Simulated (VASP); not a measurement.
# Re2C (P6_3/mmc) in VASP: a series of runs

Runs on Re2C. Level: PBEsol. Tasks: single point.

Everything below comes from runs of VASP 6.6.1. Logs are shortened: lines on timing, memory, paths and dates and some standing lists are left out, and cuts for length are marked.

## Step 1: The cell of the first run

It takes space group P6_3/mmc (No. 194, hexagonal). The conventional cell has a = 2.707 Å, b = 2.707 Å, c = 9.481 Å, α = 90.00°, β = 90.00°, γ = 120.00°. Re (site symmetry 3m) has 3 C at 2.06 Å and 4 Re at 2.57 to 2.70 Å within 2.7 Å. Within 2.7 Å of C (site symmetry -6m2) lie 6 Re at 2.06 Å.

## Step 2: Single point, PBEsol (volume scaled by 0.88, then relaxed in part)

INCAR

```
PREC = Accurate ; ENCUT = 520
EDIFF = 1E-6 ; ISMEAR = 0
SIGMA = 0.1 ; LREAL = F
LASPH = T ; NELM = 60
ALGO = Normal ; ISIF = 2
LWAVE = F ; LCHARG = F
GGA = PS ; NBANDS = 27
```

KPOINTS

```
Automatic mesh
0
Gamma
  15 15 4
```

POSCAR

```
Re2C
1.0
    2.7065115720      0.0000000000      0.0000000000
   -1.3532557860      2.3439077770      0.0000000000
    0.0000000000      0.0000000000      9.4814408790
Re C
4 2
Direct
    0.3333333333      0.6666666667      0.6078756124
    0.6666666667      0.3333333333      0.1078756124
    0.6666666667      0.3333333333      0.3921243876
    0.3333333333      0.6666666667      0.8921243876
    0.3333333333      0.6666666667      0.2500000000
    0.6666666667      0.3333333333      0.7500000000
```

Potentials or basis: VASP PAW PBE potentials, release 64 (Re, C).

The run is started by

```sh
$ cat potpaw_PBE.64/Re/POTCAR potpaw_PBE.64/C/POTCAR > POTCAR
$ mpirun -np 1 vasp_std > vasp.out
```

OUTCAR:

```text
PREC = Accurate
   ENCUT = 520
   EDIFF = 1E-6
   ISMEAR = 0
   LREAL = F
   LASPH = T
   NELM = 60
   ISIF = 2
   GGA = PS

 ion  position               nearest neighbor table
   1  0.333  0.667  0.608-   6 2.06   6 2.06   6 2.06   3 2.57   3 2.57   3 2.57   4 2.70
   2  0.667  0.333  0.108-   5 2.06   5 2.06   5 2.06   4 2.57   4 2.57   4 2.57   3 2.70
   3  0.667  0.333  0.392-   5 2.06   5 2.06   5 2.06   1 2.57   1 2.57   1 2.57   2 2.70
   4  0.333  0.667  0.892-   6 2.06   6 2.06   6 2.06   2 2.57   2 2.57   2 2.57   1 2.70
   5  0.333  0.667  0.250-   2 2.06   3 2.06   2 2.06   3 2.06   2 2.06   3 2.06
   6  0.667  0.333  0.750-   1 2.06   4 2.06   1 2.06   4 2.06   1 2.06   4 2.06

  LATTYP: Found a hexagonal cell.
 ALAT       =     2.7065115720
 C/A-ratio  =     3.5031961352

  Lattice vectors:

 A1 = (   2.7065115720,   0.0000000000,   0.0000000000)
 A2 = (  -1.3532557860,   2.3439077770,   0.0000000000)
 A3 = (   0.0000000000,   0.0000000000,   9.4814408790)

Analysis of symmetry for initial positions (statically):
=====================================================================
 Subroutine PRICEL returns:
 Original cell was already a primitive cell.

 Routine SETGRP: Setting up the symmetry group for a
 hexagonal supercell.

 Subroutine GETGRP returns: Found 24 space group operations
 (whereof 12 operations were pure point group operations)
 out of a pool of 24 trial point group operations.

The static configuration has the point symmetry D_3d.
 The point group associated with its full space group is D_6h.

Analysis of symmetry for dynamics (positions and initial velocities):
=====================================================================
 Subroutine PRICEL returns:
 Original cell was already a primitive cell.

 Routine SETGRP: Setting up the symmetry group for a
 hexagonal supercell.

 Subroutine GETGRP returns: Found 24 space group operations
 (whereof 12 operations were pure point group operations)
 out of a pool of 24 trial point group operations.

The dynamic configuration has the point symmetry D_3d.
 The point group associated with its full space group is D_6h.

 Subroutine INISYM returns: Found 24 space group operations
 (whereof 12 operations are pure point group operations),
 and found     1 'primitive' translations

----------------------------------------------------------------------------------------

                                     Primitive cell

  volume of cell :      60.1485

  direct lattice vectors                    reciprocal lattice vectors
     2.706511572  0.000000000  0.000000000     0.369479300  0.213318973  0.000000000
    -1.353255786  2.343907777  0.000000000     0.000000000  0.426637946  0.000000000
     0.000000000  0.000000000  9.481440879     0.000000000  0.000000000  0.105469202

  length of vectors
     2.706511572  2.706511572  9.481440879     0.426637946  0.426637946  0.105469202

  position of ions in fractional coordinates (direct lattice)
     0.333333333  0.666666667  0.607875612
     0.666666667  0.333333333  0.107875612
     0.666666667  0.333333333  0.392124388
     0.333333333  0.666666667  0.892124388
     0.333333333  0.666666667  0.250000000
     0.666666667  0.333333333  0.750000000

  ion indices of the primitive-cell ions
   primitive index   ion index
                 1           1
                 2           2
                 3           3
                 4           4
                 5           5
                 6           6

----------------------------------------------------------------------------------------

 KPOINTS: Automatic mesh

Automatic generation of k-mesh.
 Grid dimensions read from file:
 generate k-points for:   15   15    4

 Generating k-lattice:

  Cartesian coordinates                     Fractional coordinates (reciprocal lattice)
     0.024631953  0.014221265  0.000000000     0.066666667  0.000000000  0.000000000
     0.000000000  0.028442530  0.000000000     0.000000000  0.066666667  0.000000000
     0.000000000  0.000000000  0.026367300     0.000000000  0.000000000  0.250000000

  Length of vectors
     0.028442530  0.028442530  0.026367300

  Shift w.r.t. Gamma in fractional coordinates (k-lattice)
     0.000000000  0.000000000  0.000000000

 Subroutine IBZKPT returns following result:
 ===========================================

 Found     81 irreducible k-points:

 Following reciprocal coordinates:
            Coordinates               Weight
  0.000000  0.000000  0.000000      1.000000
  0.066667 -0.000000  0.000000      6.000000
  0.133333  0.000000  0.000000      6.000000
  0.200000 -0.000000  0.000000      6.000000
  0.266667  0.000000  0.000000      6.000000
  0.333333 -0.000000  0.000000      6.000000
[... 16 lines left out ...]
  0.333333  0.200000  0.000000     12.000000
  0.400000  0.200000  0.000000      6.000000
 [... further k-points ...]
   k-points           NKPTS =     81   k-points in BZ     NKDIM =     81   number of bands    NBANDS=     27
   number of dos      NEDOS =    301   number of ions     NIONS =      6
   total plane-waves  NPLWV =  28800
   dimension x,y,z NGX =    20 NGY =   20 NGZ =   72
   dimension x,y,z NGXF=    40 NGYF=   40 NGZF=  144
   ions per type =               4   2
   NGX,Y,Z   is equivalent  to a cutoff of  12.28, 12.28, 12.62 a.u.
   NGXF,Y,Z  is equivalent  to a cutoff of  24.57, 24.57, 25.25 a.u.
 SYSTEM =  unknown system
   PREC   = accura    normal or accurate (medium, high low for compatibility)
   ISTART =      0    job   : 0-new  1-cont  2-samecut
   ICHARG =      2    charge: 1-file 2-atom 10-const
   ISPIN  =      1    spin polarized calculation?
   LNONCOLLINEAR =      F non collinear calculations
   LSORBIT =      F    spin-orbit coupling
   LASPH  =      T    aspherical Exc in radial PAW
   ENCUT  =  520.0 eV  38.22 Ry    6.18 a.u.   5.03  5.03 17.63*2*pi/ulx,y,z
   NELM   =     60;   NELMIN=  2; NELMDL= -5     # of ELM steps
   EDIFF  = 0.1E-05   stopping-criterion for ELM
   LREAL  =      F    real-space projection
   EDIFFG = 0.1E-04   stopping-criterion for IOM
   NSW    =      0    number of steps for IOM
   IBRION =     -1    ionic relax: 0-MD 1-quasi-New 2-CG
   NFREE  =      0    steps in history (QN), initial steepest desc. (CG)
   ISIF   =      2    stress and relaxation
   ISYM   =      2    0-nonsym 1-usesym 2-fastsym
   POTIM  = 0.5000    time-step for ionic-motion
   TEBEG  =    0.0;   TEEND  =   0.0 temperature during run
   PSTRESS=    0.0 pullay stress
   NELECT =      36.0000    total number of electrons
   NUPDOWN=      -1.0000    fix difference up-down
   EMIN   =  10.00;   EMAX   =-10.00  energy-range for DOS
   EFERMI =   0.00;   METHOD = LEGACY
   ISMEAR =     0;   SIGMA  =   0.10  broadening in eV -4-tet -1-fermi 0-gaus
   EFERMI_NEDOS =   21; number of points for ismear=-14 and -15
   IALGO  =     38    algorithm
   IMIX   =      4    mixing-type and parameters
     AMIX     =   0.40;   BMIX     =  1.00
     AMIX_MAG =   1.60;   BMIX_MAG =  1.00
  volume/ion in A,a.u.               =      10.02        67.65
  Fermi-wavevector in a.u.,A,eV,Ry     =   1.379645  2.607151 25.897613  1.903421
  Thomas-Fermi vector in A             =   2.504596
   LORBIT       =      0    0 simple, 1 ext, 2 COOP (PROOUT), +10 PAW based schemes
   GGA     = PS    functional components
   LHFCALC =     F    Hartree Fock is set to
   AEXX    =    0.0000 exact exchange contribution
   IVDW    =     0    specifies the selected vdW correction
   LEPSILON=     F    determine dielectric tensor
   LRPA    =     F    only Hartree local field effects (RPA)
 non-spin polarized calculation
 Gauss-broadening in eV      SIGMA  =   0.10
  energy-cutoff  :      520.00
  volume of cell :       60.15
 maximum number of plane-waves:      1638
 NGX is ok and might be reduce to    20
   NGX =  9   NGY =  9   NGZ = 35

 number of electron      35.9999999 magnetization

 Free energy of the ion-electron system (eV)
  ---------------------------------------------------
  ext. energy  EPLUGINS =         0.00000000
  ---------------------------------------------------
  free energy    TOTEN  =       -71.49287121 eV

  energy without entropy =      -71.48826499  energy(sigma->0) =      -71.49056810

 E-fermi :  10.6132     XC(G=0): -14.6381

 val. band max:       10.6102094962   @ k =   0.2667   0.1333   0.0000
 cond. band min:      10.6308159763   @ k =   0.2000   0.0667   0.5000
 fundamental gap:      0.0206064801
 Fermi energy:        10.6132301897

 k-point     1 :       0.0000    0.0000    0.0000
  band No.  band energies     occupation
      1      -5.1050      2.00000
      2      -4.2204      2.00000
      3      -0.1239      2.00000
      4       1.0680      2.00000
      5       3.4402      2.00000
      6       4.5916      2.00000
[... 19 lines left out ...]
     26      13.8371      0.00000
     27      15.2824      0.00000

 k-point     2 :       0.0667   -0.0000    0.0000
  band No.  band energies     occupation
      1      -4.9802      2.00000
      2      -4.1452      2.00000
      3       0.0782      2.00000
      4       1.2400      2.00000
      5       3.5477      2.00000
      6       4.5076      2.00000
[... 19 lines left out ...]
     26      14.2888      0.00000
     27      15.4360      0.00000

 k-point     3 :       0.1333    0.0000    0.0000
  band No.  band energies     occupation
      1      -4.6277      2.00000
      2      -3.9365      2.00000
      3       0.6497      2.00000
      4       1.7034      2.00000
      5       3.7047      2.00000
      6       4.1148      2.00000
[... 19 lines left out ...]
     26      15.3874      0.00000
     27      15.4225      0.00000

 k-point     4 :       0.2000   -0.0000    0.0000
  band No.  band energies     occupation
      1      -4.1094      2.00000
      2      -3.6371      2.00000
      3       1.4666      2.00000
      4       2.2643      2.00000
      5       3.0099      2.00000
      6       4.3334      2.00000
[... 19 lines left out ...]
     26      15.7319      0.00000
     27      16.7516      0.00000
[... 516 lines left out ...]
      4       2.5248      2.00000
      5       3.0381      2.00000
      6       3.2731      2.00000
[... 19 lines left out ...]
     26      16.1806      0.00000
     27      16.2010      0.00000

 k-point    23 :       0.3333    0.2000    0.0000
  band No.  band energies     occupation
      1      -2.2513      2.00000
      2      -2.0192      2.00000
      3       1.6909      2.00000
      4       2.0403      2.00000
      5       3.0577      2.00000
      6       3.4072      2.00000
[... 19 lines left out ...]
     26      16.0370      0.00000
     27      16.9325      0.00000

 k-point    24 :       0.4000    0.2000    0.0000
  band No.  band energies     occupation
      1      -2.1614      2.00000
      2      -1.8936      2.00000
      3       1.5396      2.00000
      4       1.8514      2.00000
      5       2.9731      2.00000
      6       3.7068      2.00000
[... 19 lines left out ...]
     26      16.3369      0.00000
     27      17.3548      0.00000

 [... further k-points ...]
[... 5 lines left out ...]
  --------------------------------------------------------------------------------------
  -------------------------------------------------------------------------------------
  Total       29.0445669     29.0445669     29.3284018      0.0000000     -0.0000000      0.0000000
  in kB      773.6610572    773.6610572    781.2215775      0.0000000     -0.0000000      0.0000000
  external PRESSURE =     776.1812307 kB  Pullay stress =       0.0000000 kB

 VOLUME and BASIS-vectors are now :
 -----------------------------------------------------------------------------
  energy-cutoff  :      520.00
  volume of cell :       60.15
      direct lattice vectors                 reciprocal lattice vectors
     2.706511572  0.000000000  0.000000000     0.369479300  0.213318973  0.000000000
    -1.353255786  2.343907777  0.000000000     0.000000000  0.426637946  0.000000000
     0.000000000  0.000000000  9.481440879     0.000000000  0.000000000  0.105469202

 POSITION                                       TOTAL-FORCE (eV/Angst)
 -----------------------------------------------------------------------------------
     -0.00000      1.56261      5.76354         0.000000     -0.000000     -0.308499
      1.35326      0.78130      1.02282        -0.000000     -0.000000     -0.308499
      1.35326      0.78130      3.71790        -0.000000     -0.000000      0.308499
     -0.00000      1.56261      8.45862        -0.000000     -0.000000      0.308499
     -0.00000      1.56261      2.37036        -0.000000      0.000000     -0.000000
      1.35326      0.78130      7.11108         0.000000      0.000000     -0.000000
 -----------------------------------------------------------------------------------
    total drift:                               -0.000000      0.000000     -0.000000

  FREE ENERGIE OF THE ION-ELECTRON SYSTEM (eV)
  ---------------------------------------------------
  free  energy   TOTEN  =       -71.4928712061 eV

  energy  without entropy=      -71.4882649877  energy(sigma->0) =      -71.49056810
```

Run time: 2.7 min. Hardware: 1 thread of Intel Xeon Platinum 8259CL at 2.50GHz (Skylake/Cascade Lake), shared host; peak memory 0.24 GiB.

Results:

```yaml
Free_energy: -71.4929 eV
Pressure: 77.6 GPa
Largest_force: 0.308 eV/Å
Band_gap_on_the_k_mesh: zero (band 18 reaches 12.96 eV, above the bottom of band 19 at 8.93 eV)
```

Forces on the atoms (eV/Å):
```
Re   0.000  0.000 -0.308
Re   0.000  0.000 -0.308
Re   0.000  0.000  0.308
Re   0.000  0.000  0.308
C    0.000  0.000  0.000
C    0.000  0.000  0.000
```

Levels at points of the mesh, in eV from the Fermi level:
```csv
k point,band 15,band 16,band 17,band 18,band 19,band 20,band 21,band 22
"(0.00, 0.00, 0.00)",-2.28,-2.26,-2.26,-2.01,0.10,0.53,0.53,0.74
"(0.00, 0.00, 0.50)",-2.53,-2.53,-1.25,-1.25,-1.25,-1.25,0.84,0.84
```

Caveat: the PAW data sets were made with another functional, which shifts forces and pressure a little; spin-orbit coupling is left out, which moves the levels of the heavy elements.

## Step 3: Single point, PBEsol (volume scaled by 0.91, then relaxed in part)

INCAR

```
SYSTEM = Re2C
PREC = Accurate ; ENCUT = 520
EDIFF = 1E-6 ; ISMEAR = 0
SIGMA = 0.1 ; LREAL = .FALSE.
LASPH = .TRUE. ; NELM = 60
ALGO = Normal ; ISIF = 2
LWAVE = .FALSE. ; LCHARG = .TRUE.
GGA = PS ; LELF = .TRUE.
LVHAR = .TRUE. ; NBANDS = 27
```

KPOINTS

```
regular mesh
0
G
  15 15 4
  0 0 0
```

POSCAR

```
Re2C
1.0
    2.7394130468      0.0000000000      0.0000000000
   -1.3697065234      2.3724012900      0.0000000000
    0.0000000000      0.0000000000      9.5705698780
Re C
4 2
Direct
    0.3333333333      0.6666666667      0.6079821093
    0.6666666667      0.3333333333      0.1079821093
    0.6666666667      0.3333333333      0.3920178907
    0.3333333333      0.6666666667      0.8920178907
    0.3333333333      0.6666666667      0.2500000000
    0.6666666667      0.3333333333      0.7500000000
```

Potentials or basis: VASP PAW PBE potentials, release 64 (Re, C).

The run is started by

```sh
$ cat potpaw_PBE.64/Re/POTCAR potpaw_PBE.64/C/POTCAR > POTCAR
$ mpirun -np 1 vasp_std > vasp.out
```

Run time: 2.7 min. Hardware: 1 thread of Intel Xeon Platinum 8259CL at 2.50GHz (Skylake/Cascade Lake), shared host; peak memory 0.25 GiB.

The run converged. Its results:

```yaml
Free_energy: -72.3289 eV
Pressure: 53.7 GPa
Largest_force: 0.263 eV/Å
Band_gap_on_the_k_mesh: zero (band 18 reaches 12.35 eV, above the bottom of band 19 at 8.51 eV)
```

Forces on the atoms (eV/Å):
```
Re   0.000  0.000 -0.263
Re   0.000  0.000 -0.263
Re   0.000  0.000  0.263
Re   0.000  0.000  0.263
C    0.000  0.000  0.000
C    0.000  0.000  0.000
```

Stress tensor (GPa, compression positive):
```
53.51  0.00  0.00
 0.00 53.51  0.00
 0.00  0.00 54.13
```

Levels at points of the mesh, in eV from the Fermi level:
```csv
k point,band 16,band 17,band 18,band 19,band 20,band 21
"(0.00, 0.00, 0.00)",-2.16,-2.16,-1.97,0.18,0.50,0.50
"(0.00, 0.00, 0.50)",-2.41,-1.20,-1.20,-1.20,-1.20,0.89
```

Caveat: the PAW data sets were made with another functional, which shifts forces and pressure a little; spin-orbit coupling is left out, which moves the levels of the heavy elements.

## Step 4: Single point, PBEsol (volume scaled by 0.94, then relaxed in part)

INCAR

```
ALGO = Normal
EDIFF = 1E-6
ENCUT = 520
GGA = PS
ISIF = 2
ISMEAR = 0
LASPH = T
LCHARG = F
LREAL = F
LWAVE = F
NBANDS = 27
NELM = 80
PREC = Accurate
SIGMA = 0.1
```

KPOINTS

```
k-points
0
Gamma
  15 15 4
```

POSCAR

```
Re2C
1.0
    2.7716742901      0.0000000000      0.0000000000
   -1.3858371450      2.4003403462      0.0000000000
    0.0000000000      0.0000000000      9.6572819875
Re C
4 2
Direct
    0.3333333333      0.6666666667      0.6081046267
    0.6666666667      0.3333333333      0.1081046267
    0.6666666667      0.3333333333      0.3918953733
    0.3333333333      0.6666666667      0.8918953733
    0.3333333333      0.6666666667      0.2500000000
    0.6666666667      0.3333333333      0.7500000000
```

The run is started by

```sh
$ cat potpaw_PBE.64/Re/POTCAR potpaw_PBE.64/C/POTCAR > POTCAR
$ mpirun -np 1 vasp_std > vasp.out
```

Wall time 3 min (1 thread of Intel Xeon Platinum 8259CL at 2.50GHz (Skylake/Cascade Lake), shared host); peak memory 0.27 GiB.

Results (log left out):

| Quantity | Value |
| --- | --- |
| Free energy | -72.8834 eV |
| Pressure | 33.5 GPa |
| Largest force | 0.230 eV/Å |
| Band gap on the k mesh | zero (band 18 reaches 11.78 eV, above the bottom of band 19 at 8.14 eV) |

Forces on the atoms (eV/Å):
```
Re   0.000  0.000 -0.230
Re   0.000  0.000 -0.230
Re   0.000  0.000  0.230
Re   0.000  0.000  0.230
C    0.000  0.000  0.000
C    0.000  0.000  0.000
```

Stress tensor (GPa, compression positive):
```
33.33  0.00  0.00
 0.00 33.33  0.00
 0.00  0.00 33.81
```

Levels at points of the mesh, in eV from the Fermi level:
| k point | band 15 | band 16 | band 17 | band 18 | band 19 | band 20 | band 21 | band 22 |
| --- | --- | --- | --- | --- | --- | --- | --- | --- |
| (0.00, 0.00, 0.00) | -2.12 | -2.06 | -2.06 | -1.93 | 0.25 | 0.47 | 0.47 | 0.66 |
| (0.00, 0.00, 0.50) | -2.31 | -2.31 | -1.15 | -1.15 | -1.15 | -1.15 | 0.93 | 0.93 |

Caveat: the PAW data sets were made with another functional, which shifts forces and pressure a little; spin-orbit coupling is left out, which moves the levels of the heavy elements.

## Step 5: The runs side by side

```csv
cell,gap on the mesh (eV),pressure (GPa),largest force (eV/Å)
"a = 2.707, b = 2.707, c = 9.481 Å, angles 90.0, 90.0, 120.0°, 6 atoms",none,77.6,0.31
"a = 2.739, b = 2.739, c = 9.571 Å, angles 90.0, 90.0, 120.0°, 6 atoms",none,53.7,0.26
"a = 2.772, b = 2.772, c = 9.657 Å, angles 90.0, 90.0, 120.0°, 6 atoms",none,33.5,0.23
```

Alike in all rows: task single point; level PBEsol; potentials or basis VASP PAW PBE potentials, release 64 (Re, C); no spin polarisation; k mesh 15 × 15 × 4; cutoff (eV) 520; smearing gaussian 0.1 eV.

Caveats: the PAW data sets were made with another functional, which shifts forces and pressure a little; spin-orbit coupling is left out, which moves the levels of the heavy elements.

Absolute energies hang on the potentials; compare differences alone.
